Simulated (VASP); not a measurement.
# Rb2Te: band edges, masses and strain, part 6 of 9

Wanted: where the band edges of Rb2Te lie, how heavy the carriers are and how strain moves the gap. The start is a computed cell from the Materials Project.

VASP 6.6.1, plane waves and PAW; the level of theory is named at each step.

So far, least gap on mesh and path (eV): step 3 (bands on a dense mesh, LDA) 1.66; step 5 (bands with spin-orbit coupling, LDA, spin-orbit coupling) 1.48; step 8 (bands on the mesh of the strain series, LDA) 1.66.

**9. Strained cell, atoms relaxed, strain hydrostatic -0.5 %**

Level of this step: LDA; plane waves and PAW (Rb_sv, Te) (VASP).

Strain can move atoms inside the cell where symmetry leaves them free, so a relaxation comes before the gap is read.

INCAR reads:

```
SYSTEM = Rb2Te
PREC = Accurate
ENCUT = 400
EDIFF = 1E-06
NELM = 100
ISMEAR = 0
SIGMA = 0.02
LREAL = .FALSE.
ALGO = Normal
GGA = CA
NBANDS = 18
LORBIT = 11
LWAVE = .FALSE.
LCHARG = .FALSE.
KPAR = 4
IBRION = 2
NSW = 30
ISIF = 2
EDIFFG = -0.003
```

POSCAR reads:

```
Rb2Te
1.0
    0.0000000000      4.2596984800      4.2596984800
    4.2596984800      0.0000000000      4.2596984800
    4.2596984800      4.2596984800      0.0000000000
Rb Te
2 1
Direct
    0.2500000000      0.2500000000      0.2500000000
    0.7500000000      0.7500000000      0.7500000000
    0.0000000000      0.0000000000      0.0000000000
```

KPOINTS reads:

```
Automatic mesh
0
Gamma
6 6 6
0 0 0
```

PAW data sets: Rb_sv and Te (LDA family, release 64).

On the command line:

```console
$ mpirun -np 4 vasp_std
```

Output:

```text
[... set-up lines as in an earlier step ...]
 entering main loop
       N       E                     dE             d eps       ncg     rms          rms(c)
DAV:   1     0.119250445715E+03    0.11925E+03   -0.84853E+03   576   0.866E+02
DAV:   2     0.156729712735E+01   -0.11768E+03   -0.11623E+03   660   0.193E+02
DAV:   3    -0.953767531068E+01   -0.11105E+02   -0.11079E+02   988   0.549E+01
DAV:   4    -0.976457025067E+01   -0.22689E+00   -0.22681E+00   790   0.795E+00
DAV:   5    -0.977540021645E+01   -0.10830E-01   -0.10830E-01   864   0.121E+00    0.391E+00
DAV:   6    -0.905614321300E+01    0.71926E+00   -0.14415E+00   644   0.397E+00    0.287E+00
DAV:   7    -0.893017923259E+01    0.12596E+00   -0.10138E+00   646   0.291E+00    0.159E+00
DAV:   8    -0.893668326724E+01   -0.65040E-02   -0.19079E-01   630   0.143E+00    0.277E-01
DAV:   9    -0.893099820844E+01    0.56851E-02   -0.38258E-02   670   0.556E-01    0.227E-01
DAV:  10    -0.893175651871E+01   -0.75831E-03   -0.36419E-03   774   0.177E-01    0.847E-02
DAV:  11    -0.893247229165E+01   -0.71577E-03   -0.96659E-04   608   0.147E-01    0.318E-02
DAV:  12    -0.893247240378E+01   -0.11212E-06   -0.13433E-04   790   0.544E-02    0.142E-02
DAV:  13    -0.893249601489E+01   -0.23611E-04   -0.38556E-05   616   0.275E-02    0.105E-02
DAV:  14    -0.893249458557E+01    0.14293E-05   -0.75921E-06   670   0.108E-02    0.569E-03
DAV:  15    -0.893249481898E+01   -0.23341E-06   -0.52820E-07   512   0.386E-03
   1 F= -.89324948E+01 E0= -.89324948E+01  d E =-.893249E+01
 curvature:   0.00 expect dE= 0.000E+00 dE for cont linesearch  0.000E+00
 trial: gam= 0.00000 g(F)=  0.211E-50 g(S)=  0.000E+00 ort = 0.000E+00 (trialstep = 0.100E+01)
 search vector abs. value=  0.100E-09
 reached required accuracy - stopping structural energy minimisation
```

Run time: 4.8 s. Hardware: 4 MPI ranks of Intel Xeon 6975P-C (Granite Rapids), shared host; peak memory 0.78 GiB.

From OUTCAR (step 9):

```text
   ENCUT  =  400.0 eV  29.40 Ry    5.42 a.u.   9.82  9.82  9.82*2*pi/ulx,y,z

   NELECT =      24.0000    total number of electrons

 E-fermi :  -0.0864

 k-point     1 :       0.0000    0.0000    0.0000
  band No.  band energies     occupation
    ...
      8     -10.6164      2.00000
      9      -8.8696      2.00000
     10      -0.4803      2.00000
     11      -0.4803      2.00000
     12      -0.4803      2.00000
     13       1.4238      0.00000
     14       3.9750      0.00000
     15       3.9750      0.00000
     16       5.9829      0.00000
     17       5.9829      0.00000
    ...

  Total       -1.0536394     -1.0536394     -1.0536394     -0.0000000      0.0000000      0.0000000
  in kB      -10.9203366    -10.9203366    -10.9203366     -0.0000000      0.0000000      0.0000000
  external PRESSURE =     -10.9203366 kB  Pullay stress =       0.0000000 kB

 POSITION                                       TOTAL-FORCE (eV/Angst)
 -----------------------------------------------------------------------------------
      2.12985      2.12985      2.12985        -0.000000     -0.000000     -0.000000
      6.38955      6.38955      6.38955         0.000000      0.000000      0.000000
      0.00000      0.00000      0.00000        -0.000000     -0.000000     -0.000000
 -----------------------------------------------------------------------------------
    total drift:                                0.000000     -0.000000      0.000000

  FREE ENERGIE OF THE ION-ELECTRON SYSTEM (eV)
  ---------------------------------------------------
  free  energy   TOTEN  =        -8.9324948190 eV

  energy  without entropy=       -8.9324948190  energy(sigma->0) =       -8.93249482

[... 5 parts as in an earlier step ...]

[... 12 further parts left out ...]
```

CONTCAR:

```
Rb2Te
   1.00000000000000
     0.0000000000000000    4.2596984800000000    4.2596984800000000
     4.2596984800000000    0.0000000000000000    4.2596984800000000
     4.2596984800000000    4.2596984800000000    0.0000000000000000
  Rb              Te
     2     1
Direct
     0.2500000000000000    0.2500000000000000    0.2500000000000000
     0.7500000000000000    0.7500000000000000    0.7500000000000000
     0.0000000000000000    0.0000000000000000    0.0000000000000000
```

The forces vanish from the start, and no atom moves.

This step gave:

- bands: 18
- free energy (TOTEN): -8.932 eV
- Fermi energy: -0.0864 eV
- pressure: -1.092 GPa
- gap on the k-mesh: 1.684 eV
- least direct gap on the k-mesh: 1.904 eV

**10. Bands of the strained cell, strain hydrostatic -0.5 %**

The gap is read at the strained, relaxed geometry.

INCAR: that of step 9 with these lines changed.

```diff
@@ -10,3 +10,3 @@
 GGA = CA
-NBANDS = 18
+NBANDS = 25
 LORBIT = 11
@@ -15,5 +15,2 @@
 KPAR = 4
-IBRION = 2
-NSW = 30
 ISIF = 2
-EDIFFG = -0.003
```

POSCAR is that of step 9.

KPOINTS is that of step 9.

KPOINTS_OPT reads:

```
Line mode
16
Line-mode
Reciprocal
  0.00000000   0.00000000   0.00000000 GAMMA
  0.50000000   0.00000000   0.50000000 X

  0.50000000   0.00000000   0.50000000 X
  0.50000000   0.25000000   0.75000000 W

  0.50000000   0.25000000   0.75000000 W
  0.37500000   0.37500000   0.75000000 K

  0.37500000   0.37500000   0.75000000 K
  0.00000000   0.00000000   0.00000000 GAMMA

  0.00000000   0.00000000   0.00000000 GAMMA
  0.50000000   0.50000000   0.50000000 L

  0.50000000   0.50000000   0.50000000 L
  0.62500000   0.25000000   0.62500000 U

  0.62500000   0.25000000   0.62500000 U
  0.50000000   0.25000000   0.75000000 W

  0.50000000   0.25000000   0.75000000 W
  0.50000000   0.50000000   0.50000000 L

  0.50000000   0.50000000   0.50000000 L
  0.37500000   0.37500000   0.75000000 K

  0.62500000   0.25000000   0.62500000 U
  0.50000000   0.00000000   0.50000000 X
```

On the command line:

```console
$ mpirun -np 4 vasp_std
```

Output:

```text
[... set-up lines as in an earlier step ...]
 entering main loop
       N       E                     dE             d eps       ncg     rms          rms(c)
DAV:   1     0.110306718980E+03    0.11031E+03   -0.79446E+03   800   0.617E+02
DAV:   2     0.614783063904E+00   -0.10969E+03   -0.10568E+03   980   0.153E+02
DAV:   3    -0.952921935566E+01   -0.10144E+02   -0.10102E+02  1350   0.398E+01
DAV:   4    -0.976643018243E+01   -0.23721E+00   -0.23706E+00  1136   0.602E+00
DAV:   5    -0.977540528874E+01   -0.89751E-02   -0.89748E-02  1199   0.878E-01    0.392E+00
DAV:   6    -0.905789272862E+01    0.71751E+00   -0.85282E-01   971   0.286E+00    0.268E+00
DAV:   7    -0.893276903313E+01    0.12512E+00   -0.68152E-01   981   0.212E+00    0.158E+00
DAV:   8    -0.894393747800E+01   -0.11168E-01   -0.16227E-01   887   0.105E+00    0.523E-01
DAV:   9    -0.893116230195E+01    0.12775E-01   -0.47561E-02   857   0.537E-01    0.143E-01
DAV:  10    -0.893214470319E+01   -0.98240E-03   -0.45621E-03  1053   0.197E-01    0.916E-02
DAV:  11    -0.893250166911E+01   -0.35697E-03   -0.93478E-04   960   0.960E-02    0.370E-02
DAV:  12    -0.893248927871E+01    0.12390E-04   -0.65426E-05  1160   0.285E-02    0.236E-02
DAV:  13    -0.893249860991E+01   -0.93312E-05   -0.21251E-05   948   0.187E-02    0.118E-02
DAV:  14    -0.893249502871E+01    0.35812E-05   -0.23169E-05   941   0.128E-02    0.748E-03
DAV:  15    -0.893249480988E+01    0.21883E-06   -0.26161E-06   815   0.481E-03
   1 F= -.89324948E+01 E0= -.89324948E+01  d E =-.169571E-24
 Start KPOINTS_OPT (optional k-point list driver)
k-point batch [1-16\160]
       N       E                     dE             ncg
DAV:   1    -0.227949056511E+04   -0.66901E+04      800
DAV:   2    -0.394928783979E+04   -0.16698E+04     1022
DAV:   3    -0.408355271962E+04   -0.13426E+03     1313
DAV:   4    -0.408731866834E+04   -0.37659E+01     1143
DAV:   5    -0.408742923275E+04   -0.11056E+00     1263
DAV:   6    -0.408743128416E+04   -0.20514E-02     1111
DAV:   7    -0.408743131820E+04   -0.34040E-04     1279
DAV:   8    -0.408743131874E+04   -0.54446E-06      822
[...]
k-point batch [145-160\160]
       N       E                     dE             ncg
DAV:   1    -0.221826544284E+04   -0.10613E+05      800
DAV:   2    -0.392739781729E+04   -0.17091E+04      974
DAV:   3    -0.408336697262E+04   -0.15597E+03     1396
DAV:   4    -0.408761340889E+04   -0.42464E+01     1136
DAV:   5    -0.408773024028E+04   -0.11683E+00     1263
DAV:   6    -0.408773232894E+04   -0.20887E-02     1168
DAV:   7    -0.408773235610E+04   -0.27159E-04     1271
DAV:   8    -0.408773235660E+04   -0.49250E-06     1048
```

The job ended after 29 s (4 MPI ranks; peak memory 0.92 GiB).

Parts of OUTCAR (step 10):

```text
   NELECT =      24.0000    total number of electrons

 E-fermi :  -0.1206

 k-point     1 :       0.0000    0.0000    0.0000
  band No.  band energies     occupation
    ...
      8     -10.6163      2.00000
      9      -8.8698      2.00000
     10      -0.4804      2.00000
     11      -0.4804      2.00000
     12      -0.4804      2.00000
     13       1.4239      0.00000
     14       3.9751      0.00000
     15       3.9751      0.00000
     16       5.9830      0.00000
     17       5.9830      0.00000
    ...

  Total       -1.0515630     -1.0515630     -1.0515630     -0.0000000     -0.0000000      0.0000000
  in kB      -10.8988161    -10.8988161    -10.8988161     -0.0000000     -0.0000000      0.0000000
  external PRESSURE =     -10.8988161 kB  Pullay stress =       0.0000000 kB

 POSITION                                       TOTAL-FORCE (eV/Angst)
 -----------------------------------------------------------------------------------
      2.12985      2.12985      2.12985         0.000000      0.000000      0.000000
      6.38955      6.38955      6.38955        -0.000000     -0.000000     -0.000000
      0.00000      0.00000      0.00000        -0.000000     -0.000000     -0.000000
 -----------------------------------------------------------------------------------
    total drift:                                0.000000     -0.000000      0.000000

  FREE ENERGIE OF THE ION-ELECTRON SYSTEM (eV)
  ---------------------------------------------------
  free  energy   TOTEN  =        -8.9324948099 eV

  energy  without entropy=       -8.9324948099  energy(sigma->0) =       -8.93249481

[... 8 parts as in an earlier step ...]

[... 9 further parts left out ...]
```

Numbers from this step:

```yaml
bands: 25
fermi_energy: -0.1206 eV
pressure: -1.090 GPa
least_gap_on_mesh_and_path: 1.684 eV
least_direct_gap_on_mesh_and_path: 1.904 eV
```

Electronic bands along the path, in eV, zero at the valence-band top; v1 is the highest filled band, c1 the lowest empty one:

| point | v4 | v3 | v2 | v1 | c1 | c2 | c3 | c4 |
| --- | --- | --- | --- | --- | --- | --- | --- | --- |
| Γ | -8.61 | -0.22 | -0.22 | -0.22 | 1.68 | 4.24 | 4.24 | 6.24 |
| 0.53 of the way | -8.46 | -0.66 | -0.10 | -0.10 | 3.05 | 3.84 | 4.66 | 4.72 |
| X | -8.35 | -0.82 | 0.00 | 0.00 | 2.84 | 3.78 | 5.19 | 5.48 |
| 0.47 of the way | -8.35 | -0.72 | -0.12 | 0.00 | 2.91 | 3.94 | 5.03 | 5.42 |
| W | -8.35 | -0.43 | -0.43 | -0.01 | 3.00 | 4.41 | 4.41 | 5.28 |
| 0.47 of the way | -8.35 | -0.56 | -0.30 | -0.01 | 3.01 | 4.17 | 4.71 | 5.28 |
| K | -8.36 | -0.61 | -0.23 | -0.02 | 3.02 | 4.05 | 5.02 | 5.29 |
| 0.47 of the way | -8.45 | -0.54 | -0.19 | -0.13 | 3.12 | 4.14 | 4.37 | 5.16 |
| Γ | -8.61 | -0.22 | -0.22 | -0.22 | 1.68 | 4.24 | 4.24 | 6.24 |
| 0.47 of the way | -8.51 | -0.49 | -0.16 | -0.16 | 2.57 | 4.33 | 4.33 | 5.26 |
| L | -8.40 | -0.63 | -0.09 | -0.09 | 3.60 | 3.96 | 4.56 | 4.56 |
| 0.47 of the way | -8.38 | -0.56 | -0.22 | -0.06 | 3.46 | 3.93 | 4.73 | 4.75 |
| U | -8.36 | -0.61 | -0.23 | -0.02 | 3.02 | 4.05 | 5.02 | 5.29 |
| 0.53 of the way | -8.35 | -0.56 | -0.30 | -0.01 | 3.01 | 4.17 | 4.71 | 5.28 |
| W | -8.35 | -0.43 | -0.43 | -0.01 | 3.00 | 4.41 | 4.41 | 5.28 |
| 0.47 of the way | -8.37 | -0.52 | -0.29 | -0.05 | 3.29 | 4.11 | 4.66 | 4.86 |
| L | -8.40 | -0.63 | -0.09 | -0.09 | 3.60 | 3.96 | 4.56 | 4.56 |
| 0.53 of the way | -8.38 | -0.55 | -0.24 | -0.06 | 3.38 | 4.00 | 4.75 | 4.78 |
| K | -8.36 | -0.61 | -0.23 | -0.02 | 3.02 | 4.05 | 5.02 | 5.29 |
| jump to U | -8.36 | -0.61 | -0.23 | -0.02 | 3.02 | 4.05 | 5.02 | 5.29 |
| 0.53 of the way | -8.35 | -0.77 | -0.06 | 0.00 | 2.88 | 3.86 | 5.22 | 5.31 |
| X | -8.35 | -0.82 | 0.00 | 0.00 | 2.84 | 3.78 | 5.19 | 5.48 |

Of the projections kept (Rb, Te), the largest for each band there; the rest of the weight can lie on other orbitals:

| point | v4 | v3 | v2 | v1 | c1 | c2 | c3 | c4 |
| --- | --- | --- | --- | --- | --- | --- | --- | --- |
| Γ | Te 0.99 | Te 0.93 | Te 0.93 | Te 0.93 | Te 0.52 | Rb 0.90 | Rb 0.90 | Rb 0.62 |
| X | Te 0.89 | Te 0.90 | Te 0.90 | Te 0.90 | Rb 0.90 | Rb 0.88 | Rb 1.00 | Te 0.71 |
| W | Te 0.88 | Te 0.89 | Te 0.89 | Te 0.90 | Rb 0.82 | Rb 0.64 | Rb 0.64 | Rb 0.85 |
| K | Te 0.88 | Te 0.89 | Te 0.89 | Te 0.91 | Rb 0.80 | Rb 0.71 | Te 0.55 | Rb 0.86 |
| Γ | Te 0.99 | Te 0.93 | Te 0.93 | Te 0.93 | Te 0.52 | Rb 0.90 | Rb 0.90 | Rb 0.62 |
| L | Te 0.89 | Te 0.87 | Te 0.92 | Te 0.92 | Rb 0.67 | Te 0.62 | Rb 0.87 | Rb 0.87 |

For the least gap on mesh and path, step 8 gave 1.66 eV; this run, with strain hydrostatic -0.5 %, gives 1.68 eV.

**11. Strained cell, atoms relaxed, strain hydrostatic 0.5 %**

INCAR: that of step 10 with these lines changed.

```diff
@@ -10,3 +10,3 @@
 GGA = CA
-NBANDS = 25
+NBANDS = 18
 LORBIT = 11
@@ -15,2 +15,5 @@
 KPAR = 4
+IBRION = 2
+NSW = 30
 ISIF = 2
+EDIFFG = -0.003
```

POSCAR reads:

```
Rb2Te
1.0
    0.0000000000      4.3025095200      4.3025095200
    4.3025095200      0.0000000000      4.3025095200
    4.3025095200      4.3025095200      0.0000000000
Rb Te
2 1
Direct
    0.2500000000      0.2500000000      0.2500000000
    0.7500000000      0.7500000000      0.7500000000
    0.0000000000      0.0000000000      0.0000000000
```

KPOINTS is that of step 10.

On the command line:

```console
$ mpirun -np 4 vasp_std
```

Output:

```text
[... set-up lines as in an earlier step ...]
 entering main loop
       N       E                     dE             d eps       ncg     rms          rms(c)
DAV:   1     0.119424341181E+03    0.11942E+03   -0.82996E+03   576   0.851E+02
DAV:   2     0.138620419098E+01   -0.11804E+03   -0.11479E+03   680   0.195E+02
DAV:   3    -0.953213888910E+01   -0.10918E+02   -0.10898E+02   980   0.548E+01
DAV:   4    -0.974125435366E+01   -0.20912E+00   -0.20901E+00   810   0.753E+00
[...]
DAV:  13    -0.889657653151E+01   -0.27347E-04   -0.44139E-05   624   0.293E-02    0.121E-02
DAV:  14    -0.889657489918E+01    0.16323E-05   -0.81141E-06   684   0.111E-02    0.703E-03
DAV:  15    -0.889657515899E+01   -0.25981E-06   -0.62921E-07   500   0.415E-03
   1 F= -.88965752E+01 E0= -.88965752E+01  d E =-.889658E+01
[...]
reached required accuracy - stopping structural energy minimisation
```

Wall time 5.2 s (4 MPI ranks); peak memory 0.77 GiB; 19 s of CPU time.

From OUTCAR (step 11):

```text
  Total       -1.3580580     -1.3580580     -1.3580580     -0.0000000     -0.0000000     -0.0000000
  in kB      -13.6594557    -13.6594557    -13.6594557     -0.0000000     -0.0000000     -0.0000000
  external PRESSURE =     -13.6594557 kB  Pullay stress =       0.0000000 kB

 POSITION                                       TOTAL-FORCE (eV/Angst)
 -----------------------------------------------------------------------------------
      2.15125      2.15125      2.15125         0.000000      0.000000      0.000000
      6.45376      6.45376      6.45376         0.000000     -0.000000     -0.000000
      0.00000      0.00000      0.00000        -0.000000     -0.000000      0.000000
 -----------------------------------------------------------------------------------
    total drift:                                0.000000     -0.000000      0.000000

  FREE ENERGIE OF THE ION-ELECTRON SYSTEM (eV)
  ---------------------------------------------------
  free  energy   TOTEN  =        -8.8965751590 eV

  energy  without entropy=       -8.8965751590  energy(sigma->0) =       -8.89657516

[... 2 parts as in an earlier step ...]

[... 2 further parts left out ...]
[key lines of the parts left out:]
E-fermi :  -0.2538
```

The forces vanish from the start, and no atom moves.

(Continued in part 7 of 9.)

[Lines on the potential files, build, host, timing and source positions are cut from VASP's logs without a mark.]

[Logs are printed without paths, hosts, clocks, repeated set-up lines and the standing remarks that a program may print on its own settings, such as how far it seeks lower states.]

[Hosts, paths, dates, database ids (printed as entryN), source tags and the programs' standing remarks are cut or masked in the printed files.]

[In band tables of VASP the shares of atoms and orbitals are scaled to a sum of 1 inside the atoms' spheres.]
